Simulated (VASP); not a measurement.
The system is LiZn3.

```
CELL_PARAMETERS angstrom
0.00000 3.01111 3.01111
3.01111 0.00000 3.01111
3.01111 3.01111 0.00000
ATOMIC_POSITIONS crystal
Li 0.00000 0.00000 0.00000
Zn 0.25000 0.25000 0.25000
Zn 0.75000 0.75000 0.75000
Zn 0.50000 0.50000 0.50000
```

The cell comes from a database or a generator and needn't be the stable form of this composition.

- Program: VASP 6.6.1
- Task: relaxation of cell and atoms
- Functional: PBE
- Potentials or basis: VASP PAW PBE potentials, release 64 (Li_sv, Zn)
- Cutoff: 600 eV
- k mesh: 6 × 6 × 6
- Occupations: gaussian, width 0.1 eV
- Spin: no spin polarisation

At the start: pressure 3.3 GPa; volume 13.65 Å³/atom.

Q: How do energy, volume and symmetry change on relaxing?

A: Over 3 steps the energy falls by 6.7 meV/atom and the volume is 14.35 Å³/atom (+5.1 %); space group Fm-3m (No. 225, to 0.05 Å).

The path:
```tsv
step	energy change (eV)	largest force (eV/Å)	pressure (GPa)	volume (Å³)
1	0.0000	0.0000	3.30	54.60
2	-0.0260	0.0000	0.53	56.86
3	-0.0268	0.0000	-0.03	57.39
```

Final structure:
```cif
data_structure
_symmetry_space_group_name_H-M 'P 1'
_symmetry_Int_Tables_number 1
_cell_length_a 4.3296
_cell_length_b 4.3296
_cell_length_c 4.3296
_cell_angle_alpha 60.000
_cell_angle_beta 60.000
_cell_angle_gamma 60.000
_cell_volume 57.39
loop_
_atom_site_label
_atom_site_type_symbol
_atom_site_fract_x
_atom_site_fract_y
_atom_site_fract_z
_atom_site_occupancy
Li1 Li 0.00000 0.00000 0.00000 1
Zn1 Zn 0.25000 0.25000 0.25000 1
Zn2 Zn 0.75000 0.75000 0.75000 1
Zn3 Zn 0.50000 0.50000 0.50000 1
```

Caveat: the cutoff is under 1.25 times the usual one of these potentials, so pressure, stress and relaxed cells hold a basis-set (Pulay) error.

Run time: the PBE cell relaxation behind this (4 atoms in its input) took 2.7 min of wall time on one MPI rank of AMD EPYC 9R45 (Zen 5). Launch command: `mpirun -np 1 vasp_std > vasp.out`. The host was shared with other jobs, which can slow a run.
